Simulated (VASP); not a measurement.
# VRu (Pmmm) in VASP: further runs

VRu is run at these levels: PBEsol; tasks: single point.

All numbers are computed with VASP 6.6.1; they aren't measurements. Logs are shortened: lines on timing, memory, paths and dates and some standing lists are left out, and cuts for length are marked.

## (1) The cell of the first run

The structure is orthorhombic, space group Pmmm (No. 47). The conventional cell has a = 2.960 Å, b = 3.090 Å, c = 3.256 Å, α = 90.00°, β = 90.00°, γ = 90.00°. Within 3.5 Å of V (site symmetry mmm) lie 8 Ru at 2.69 Å and 6 V at 2.96 to 3.26 Å. Within 3.5 Å of Ru (site symmetry mmm) lie 8 V at 2.69 Å and 6 Ru at 2.96 to 3.26 Å.

## (2) Single point, PBEsol (strain +0.1000 x Voigt [1, 0, 0, 0, 0, 0])

Input file INCAR:

```
SYSTEM = VRu
PREC = Accurate
ENCUT = 520
EDIFF = 1E-7
ISMEAR = 0
SIGMA = 0.15
LREAL = .FALSE.
LASPH = .TRUE.
NELM = 100
ALGO = Normal
ISIF = 2
LWAVE = .FALSE.
LCHARG = .FALSE.
GGA = PS
NBANDS = 20
```

Input file KPOINTS:

```
Automatic mesh
0
G
  16 16 16
  0 0 0
```

Input file POSCAR:

```
VRu
1.0
    3.2560000000      0.0000000000      0.0000000000
    0.0000000000      2.9600000000      0.0000000000
    0.0000000000      0.0000000000      3.0900000000
V Ru
1 1
Direct
    0.5000000000      0.5000000000      0.5000000000
    0.0000000000      0.0000000000      0.0000000000
```

Potentials or basis: VASP PAW PBE potentials, release 64 (V_sv, Ru_pv).

Started as:

```bash
$ cat potpaw_PBE.64/V_sv/POTCAR potpaw_PBE.64/Ru_pv/POTCAR > POTCAR
$ mpirun -np 1 vasp_std > vasp.out
```

OUTCAR:

```text
SYSTEM = VRu
   PREC = Accurate
   ENCUT = 520
   EDIFF = 1E-7
   ISMEAR = 0
   LREAL = .FALSE.
   LASPH = .TRUE.
   NELM = 100
   ISIF = 2
   GGA = PS

 ion  position               nearest neighbor table
   1  0.500  0.500  0.500-   2 2.69   2 2.69   2 2.69   2 2.69   2 2.69   2 2.69   2 2.69   2 2.69

   2  0.000  0.000  0.000-   1 2.69   1 2.69   1 2.69   1 2.69   1 2.69   1 2.69   1 2.69   1 2.69

  LATTYP: Found a simple orthorhombic cell.
 ALAT       =     2.9600000000
 B/A-ratio  =     1.0439189189
 C/A-ratio  =     1.1000000000

  Lattice vectors:

 A1 = (   0.0000000000,   2.9600000000,   0.0000000000)
 A2 = (   0.0000000000,   0.0000000000,   3.0900000000)
 A3 = (   3.2560000000,   0.0000000000,   0.0000000000)

Analysis of symmetry for initial positions (statically):
=====================================================================
 Subroutine PRICEL returns:
 Original cell was already a primitive cell.

 Routine SETGRP: Setting up the symmetry group for a
 simple orthorhombic supercell.

 Subroutine GETGRP returns: Found  8 space group operations
 (whereof  8 operations were pure point group operations)
 out of a pool of  8 trial point group operations.

The static configuration has the point symmetry D_2h.

Analysis of symmetry for dynamics (positions and initial velocities):
=====================================================================
 Subroutine PRICEL returns:
 Original cell was already a primitive cell.

 Routine SETGRP: Setting up the symmetry group for a
 simple orthorhombic supercell.

 Subroutine GETGRP returns: Found  8 space group operations
 (whereof  8 operations were pure point group operations)
 out of a pool of  8 trial point group operations.

The dynamic configuration has the point symmetry D_2h.

 Subroutine INISYM returns: Found  8 space group operations
 (whereof  8 operations are pure point group operations),
 and found     1 'primitive' translations

----------------------------------------------------------------------------------------

                                     Primitive cell

  volume of cell :      29.7807

  direct lattice vectors                    reciprocal lattice vectors
     3.256000000  0.000000000  0.000000000     0.307125307  0.000000000  0.000000000
     0.000000000  2.960000000  0.000000000     0.000000000  0.337837838  0.000000000
     0.000000000  0.000000000  3.090000000     0.000000000  0.000000000  0.323624595

  length of vectors
     3.256000000  2.960000000  3.090000000     0.307125307  0.337837838  0.323624595

  position of ions in fractional coordinates (direct lattice)
     0.500000000  0.500000000  0.500000000
     0.000000000  0.000000000  0.000000000

  ion indices of the primitive-cell ions
   primitive index   ion index
                 1           1
                 2           2

----------------------------------------------------------------------------------------

 KPOINTS: Automatic mesh

Automatic generation of k-mesh.
 Grid dimensions read from file:
 generate k-points for:   16   16   16

 Generating k-lattice:

  Cartesian coordinates                     Fractional coordinates (reciprocal lattice)
     0.019195332  0.000000000  0.000000000     0.062500000  0.000000000  0.000000000
     0.000000000  0.021114865  0.000000000     0.000000000  0.062500000  0.000000000
     0.000000000  0.000000000  0.020226537     0.000000000  0.000000000  0.062500000

  Length of vectors
     0.019195332  0.021114865  0.020226537

  Shift w.r.t. Gamma in fractional coordinates (k-lattice)
     0.000000000  0.000000000  0.000000000

 Subroutine IBZKPT returns following result:
 ===========================================

 Found    729 irreducible k-points:

 Following reciprocal coordinates:
            Coordinates               Weight
  0.000000  0.000000  0.000000      1.000000
  0.062500  0.000000  0.000000      2.000000
  0.125000  0.000000  0.000000      2.000000
  0.187500  0.000000  0.000000      2.000000
  0.250000  0.000000  0.000000      2.000000
  0.312500  0.000000  0.000000      2.000000
[... 16 lines left out ...]
  0.250000  0.125000  0.000000      4.000000
  0.312500  0.125000  0.000000      4.000000
 [... further k-points ...]
   k-points           NKPTS =    729   k-points in BZ     NKDIM =    729   number of bands    NBANDS=     20
   number of dos      NEDOS =    301   number of ions     NIONS =      2
   total plane-waves  NPLWV =  13824
   dimension x,y,z NGX =    24 NGY =   24 NGZ =   24
   dimension x,y,z NGXF=    48 NGYF=   48 NGZF=   48
   ions per type =               1   1
   NGX,Y,Z   is equivalent  to a cutoff of  12.25, 13.48, 12.91 a.u.
   NGXF,Y,Z  is equivalent  to a cutoff of  24.51, 26.96, 25.82 a.u.
 SYSTEM =  VRu
   PREC   = accura    normal or accurate (medium, high low for compatibility)
   ISTART =      0    job   : 0-new  1-cont  2-samecut
   ICHARG =      2    charge: 1-file 2-atom 10-const
   ISPIN  =      1    spin polarized calculation?
   LNONCOLLINEAR =      F non collinear calculations
   LSORBIT =      F    spin-orbit coupling
   LASPH  =      T    aspherical Exc in radial PAW
   ENCUT  =  520.0 eV  38.22 Ry    6.18 a.u.   6.05  5.50  5.75*2*pi/ulx,y,z
   NELM   =    100;   NELMIN=  2; NELMDL= -5     # of ELM steps
   EDIFF  = 0.1E-06   stopping-criterion for ELM
   LREAL  =      F    real-space projection
   EDIFFG = 0.1E-05   stopping-criterion for IOM
   NSW    =      0    number of steps for IOM
   IBRION =     -1    ionic relax: 0-MD 1-quasi-New 2-CG
   NFREE  =      0    steps in history (QN), initial steepest desc. (CG)
   ISIF   =      2    stress and relaxation
   ISYM   =      2    0-nonsym 1-usesym 2-fastsym
   POTIM  = 0.5000    time-step for ionic-motion
   TEBEG  =    0.0;   TEEND  =   0.0 temperature during run
   PSTRESS=    0.0 pullay stress
   NELECT =      27.0000    total number of electrons
   NUPDOWN=      -1.0000    fix difference up-down
   EMIN   =  10.00;   EMAX   =-10.00  energy-range for DOS
   EFERMI =   0.00;   METHOD = LEGACY
   ISMEAR =     0;   SIGMA  =   0.15  broadening in eV -4-tet -1-fermi 0-gaus
   EFERMI_NEDOS =   21; number of points for ismear=-14 and -15
   IALGO  =     38    algorithm
   IMIX   =      4    mixing-type and parameters
     AMIX     =   0.40;   BMIX     =  1.00
     AMIX_MAG =   1.60;   BMIX_MAG =  1.00
  volume/ion in A,a.u.               =      14.89       100.48
  Fermi-wavevector in a.u.,A,eV,Ry     =   1.584472  2.994218 34.158125  2.510551
  Thomas-Fermi vector in A             =   2.684084
   LORBIT       =      0    0 simple, 1 ext, 2 COOP (PROOUT), +10 PAW based schemes
   GGA     = PS    functional components
   LHFCALC =     F    Hartree Fock is set to
   AEXX    =    0.0000 exact exchange contribution
   IVDW    =     0    specifies the selected vdW correction
   LEPSILON=     F    determine dielectric tensor
   LRPA    =     F    only Hartree local field effects (RPA)
 non-spin polarized calculation
 Gauss-broadening in eV      SIGMA  =   0.15
  energy-cutoff  :      520.00
  volume of cell :       29.78
 maximum number of plane-waves:       828
   NGX = 13   NGY = 11   NGZ = 11

 number of electron      27.0000001 magnetization

 Free energy of the ion-electron system (eV)
  ---------------------------------------------------
  ext. energy  EPLUGINS =         0.00000000
  ---------------------------------------------------
  free energy    TOTEN  =       -19.90817398 eV

  energy without entropy =      -19.86456154  energy(sigma->0) =      -19.88636776

 E-fermi :  10.2255     XC(G=0): -13.1226

 val. band max:       10.2254466735   @ k =   0.4375   0.1875   0.0625
 cond. band min:      10.2255763369   @ k =   0.1875   0.3750   0.1250
 fundamental gap:      0.0001296634
 Fermi energy:        10.2255234935

 k-point     1 :       0.0000    0.0000    0.0000
  band No.  band energies     occupation
      1     -54.3942      2.00000
      2     -32.6476      2.00000
      3     -32.6063      2.00000
      4     -32.4977      2.00000
      5     -28.2646      2.00000
      6     -28.2537      2.00000
[... 12 lines left out ...]
     19      17.4255      0.00000
     20      18.9632      0.00000

 k-point     2 :       0.0625    0.0000    0.0000
  band No.  band energies     occupation
      1     -54.3940      2.00000
      2     -32.6499      2.00000
      3     -32.6056      2.00000
      4     -32.4971      2.00000
      5     -28.2682      2.00000
      6     -28.2542      2.00000
[... 12 lines left out ...]
     19      17.1377      0.00000
     20      19.1520      0.00000

 k-point     3 :       0.1250    0.0000    0.0000
  band No.  band energies     occupation
      1     -54.3936      2.00000
      2     -32.6564      2.00000
      3     -32.6038      2.00000
      4     -32.4956      2.00000
      5     -28.2783      2.00000
      6     -28.2556      2.00000
[... 12 lines left out ...]
     19      16.3921      0.00000
     20      19.6798      0.00000

 k-point     4 :       0.1875    0.0000    0.0000
  band No.  band energies     occupation
      1     -54.3929      2.00000
      2     -32.6662      2.00000
      3     -32.6011      2.00000
      4     -32.4932      2.00000
      5     -28.2933      2.00000
      6     -28.2577      2.00000
[... 12 lines left out ...]
     19      15.4060      0.00000
     20      20.4640      0.00000

 k-point     5 :       0.2500    0.0000    0.0000
  band No.  band energies     occupation
      1     -54.3921      2.00000
      2     -32.6776      2.00000
      3     -32.5978      2.00000
      4     -32.4905      2.00000
      5     -28.3111      2.00000
      6     -28.2601      2.00000
[... 12 lines left out ...]
     19      14.3518      0.00000
     20      20.6633      0.00000
[... 353 lines left out ...]
      6     -28.2554      2.00000
[... 12 lines left out ...]
     19      17.2296      0.00000
     20      19.6070      0.00000

 k-point    22 :       0.1875    0.1250    0.0000
  band No.  band energies     occupation
      1     -54.3904      2.00000
      2     -32.6631      2.00000
      3     -32.5972      2.00000
      4     -32.5244      2.00000
      5     -28.2925      2.00000
      6     -28.2570      2.00000
[... 12 lines left out ...]
     19      16.1758      0.00000
     20      20.2479      0.00000

 k-point    23 :       0.2500    0.1250    0.0000
  band No.  band energies     occupation
      1     -54.3896      2.00000
      2     -32.6756      2.00000
      3     -32.5942      2.00000
      4     -32.5226      2.00000
      5     -28.3084      2.00000
      6     -28.2589      2.00000
[... 12 lines left out ...]
     19      15.0552      0.00000
     20      20.6632      0.00000

 k-point    24 :       0.3125    0.1250    0.0000
  band No.  band energies     occupation
      1     -54.3887      2.00000
      2     -32.6881      2.00000
      3     -32.5912      2.00000
      4     -32.5208      2.00000
      5     -28.3240      2.00000
      6     -28.2609      2.00000
[... 12 lines left out ...]
     19      13.9723      0.00000
     20      20.6624      0.00000

 [... further k-points ...]

------------------------ aborting loop because EDIFF is reached ----------------------------------------

  FORCE on cell =-STRESS in cart. coord.  units (eV):
  Direction    XX          YY          ZZ          XY          YZ          ZX
  --------------------------------------------------------------------------------------
  -------------------------------------------------------------------------------------
  Total       -5.0365294     -4.1315684     -5.0629835      0.0000000      0.0000000      0.0000000
  in kB     -270.9613629   -222.2751654   -272.3845711      0.0000000      0.0000000      0.0000000
  external PRESSURE =    -255.2070331 kB  Pullay stress =       0.0000000 kB

 VOLUME and BASIS-vectors are now :
 -----------------------------------------------------------------------------
  energy-cutoff  :      520.00
  volume of cell :       29.78
      direct lattice vectors                 reciprocal lattice vectors
     3.256000000  0.000000000  0.000000000     0.307125307  0.000000000  0.000000000
     0.000000000  2.960000000  0.000000000     0.000000000  0.337837838  0.000000000
     0.000000000  0.000000000  3.090000000     0.000000000  0.000000000  0.323624595

 POSITION                                       TOTAL-FORCE (eV/Angst)
 -----------------------------------------------------------------------------------
      1.62800      1.48000      1.54500         0.000000      0.000000      0.000000
      0.00000      0.00000      0.00000         0.000000      0.000000      0.000000
 -----------------------------------------------------------------------------------
    total drift:                                0.000000      0.000000     -0.000000

  FREE ENERGIE OF THE ION-ELECTRON SYSTEM (eV)
  ---------------------------------------------------
  free  energy   TOTEN  =       -19.9081739850 eV

  energy  without entropy=      -19.8645615391  energy(sigma->0) =      -19.88636776
```

It took 2.5 min on 1 thread of Intel Xeon Platinum 8488C (Sapphire Rapids), shared host; peak memory 0.5 GiB.

Results:

| Quantity | Value |
| --- | --- |
| Free energy | -19.9082 eV |
| Pressure | -25.5 GPa |
| Band gap on the k mesh | zero (an odd number of electrons rules out a gap without spin polarisation) |

Levels at points of the mesh, in eV from the Fermi level:
```csv
k point,band 11,band 12,band 13,band 14,band 15,band 16
"(0.00, 0.00, 0.00)",-2.06,-1.66,-1.30,0.26,0.94,1.92
"(0.50, 0.00, 0.00)",-1.79,-1.57,-1.44,-0.44,-0.17,0.09
"(0.00, 0.50, 0.00)",-2.27,-1.92,-1.32,-0.82,-0.57,-0.31
"(0.50, 0.50, 0.00)",-3.08,-0.25,0.63,0.74,0.85,0.86
"(0.00, 0.00, 0.50)",-2.21,-1.51,-1.45,-0.61,-0.51,0.02
"(0.50, 0.00, 0.50)",-2.67,-0.35,0.27,0.38,0.42,0.48
"(0.00, 0.50, 0.50)",-3.55,0.39,0.95,1.14,1.16,1.20
"(0.50, 0.50, 0.50)",-2.04,-1.84,-1.65,0.08,0.62,1.27
```

Caveat: the cell differs from its parent crystal (strain +0.1000 x Voigt [1, 0, 0, 0, 0, 0]); the cell stands under tension; the PAW data sets were made with another functional, which shifts forces and pressure a little.

## (3) Single point, PBEsol (strain -0.0500 x Voigt [1, 0, 0, 0, 0, 0])

Input file INCAR:

```
ALGO = Normal
EDIFF = 1E-6
ENCUT = 520
GGA = PS
ISIF = 2
ISMEAR = 0
LASPH = T
LCHARG = T
LELF = T
LREAL = F
LVHAR = T
LWAVE = F
NBANDS = 20
NELM = 100
PREC = Accurate
SIGMA = 0.15
```

Input file KPOINTS:

```
k-points
0
Gamma
  16 16 16
```

Edit POSCAR of step 2 so:

```diff
@@ -2,3 +2,3 @@
 1.0
-    3.2560000000      0.0000000000      0.0000000000
+    2.8120000000      0.0000000000      0.0000000000
     0.0000000000      2.9600000000      0.0000000000
```

Potentials or basis: VASP PAW PBE potentials, release 64 (V_sv, Ru_pv).

Started as:

```bash
$ cat potpaw_PBE.64/V_sv/POTCAR potpaw_PBE.64/Ru_pv/POTCAR > POTCAR
$ mpirun -np 1 vasp_std > vasp.out
```

OUTCAR:

```text
EDIFF = 1E-6
   ENCUT = 520
   GGA = PS
   ISIF = 2
   ISMEAR = 0
   LASPH = T
   LREAL = F
   NELM = 100
   PREC = Accurate

 ion  position               nearest neighbor table
   1  0.500  0.500  0.500-   2 2.56   2 2.56   2 2.56   2 2.56   2 2.56   2 2.56   2 2.56   2 2.56

   2  0.000  0.000  0.000-   1 2.56   1 2.56   1 2.56   1 2.56   1 2.56   1 2.56   1 2.56   1 2.56

  LATTYP: Found a simple orthorhombic cell.
 ALAT       =     2.8120000000
 B/A-ratio  =     1.0526315789
[... 745 lines left out ...]

  FORCE on cell =-STRESS in cart. coord.  units (eV):
  Direction    XX          YY          ZZ          XY          YZ          ZX
  --------------------------------------------------------------------------------------
  -------------------------------------------------------------------------------------
  Total        2.0559127      0.6970628      0.4121357      0.0000000      0.0000000      0.0000000
  in kB      128.0706889     43.4227172     25.6735133      0.0000000      0.0000000      0.0000000
  external PRESSURE =      65.7223065 kB  Pullay stress =       0.0000000 kB

 VOLUME and BASIS-vectors are now :
 -----------------------------------------------------------------------------
  energy-cutoff  :      520.00
  volume of cell :       25.72
      direct lattice vectors                 reciprocal lattice vectors
     2.812000000  0.000000000  0.000000000     0.355618777  0.000000000  0.000000000
     0.000000000  2.960000000  0.000000000     0.000000000  0.337837838  0.000000000
     0.000000000  0.000000000  3.090000000     0.000000000  0.000000000  0.323624595

 POSITION                                       TOTAL-FORCE (eV/Angst)
 -----------------------------------------------------------------------------------
      1.40600      1.48000      1.54500         0.000000      0.000000      0.000000
      0.00000      0.00000      0.00000         0.000000      0.000000      0.000000
 -----------------------------------------------------------------------------------
    total drift:                                0.000000      0.000000     -0.000000

  FREE ENERGIE OF THE ION-ELECTRON SYSTEM (eV)
  ---------------------------------------------------
  free  energy   TOTEN  =       -20.2002291337 eV

  energy  without entropy=      -20.1652635661  energy(sigma->0) =      -20.18274635
```

stdout:

```text
POSCAR found type information on POSCAR V Ru
 POSCAR found :  2 types and       2 ions
 scaLAPACK will be used
 -----------------------------------------------------------------------------
|                                                                             |
|                                                                             |
|     You enforced a specific xc type in the INCAR file but a different       |
|     I HOPE YOU KNOW WHAT YOU ARE DOING!                                     |
|                                                                             |
 -----------------------------------------------------------------------------

 LDA part: xc-table for (Slater+PW92), standard interpolation
 POSCAR, INCAR and KPOINTS ok, starting setup
 FFT: planning ... GRIDC
 FFT: planning ... GRID_SOFT
 FFT: planning ... GRID
 WAVECAR not read
 entering main loop
```

Wall time 2.2 min (1 thread of Intel Xeon Platinum 8488C (Sapphire Rapids), shared host); peak memory 0.46 GiB.

Results:

```yaml
Free_energy: -20.2002 eV
Pressure: 6.6 GPa
Band_gap_on_the_k_mesh: zero (an odd number of electrons rules out a gap without spin polarisation)
```

Levels at points of the mesh, in eV from the Fermi level:
| k point | band 11 | band 12 | band 13 | band 14 | band 15 | band 16 |
| --- | --- | --- | --- | --- | --- | --- |
| (0.00, 0.00, 0.00) | -2.56 | -1.98 | -1.61 | 0.29 | 1.15 | 2.40 |
| (0.50, 0.00, 0.00) | -2.73 | -2.40 | -1.78 | -1.01 | -0.73 | -0.47 |
| (0.00, 0.50, 0.00) | -2.62 | -1.95 | -1.81 | -0.71 | -0.62 | 0.00 |
| (0.50, 0.50, 0.00) | -4.33 | 0.46 | 1.24 | 1.37 | 1.39 | 1.46 |
| (0.00, 0.00, 0.50) | -2.21 | -2.06 | -1.73 | -0.53 | -0.28 | 0.08 |
| (0.50, 0.00, 0.50) | -3.86 | -0.21 | 0.82 | 1.01 | 1.13 | 1.16 |
| (0.00, 0.50, 0.50) | -3.27 | -0.36 | 0.29 | 0.44 | 0.55 | 0.61 |
| (0.50, 0.50, 0.50) | -2.44 | -2.22 | -1.93 | 0.15 | 0.83 | 1.57 |

Caveat: the cell differs from its parent crystal (strain -0.0500 x Voigt [1, 0, 0, 0, 0, 0]); the cell stands under pressure; the PAW data sets were made with another functional, which shifts forces and pressure a little.
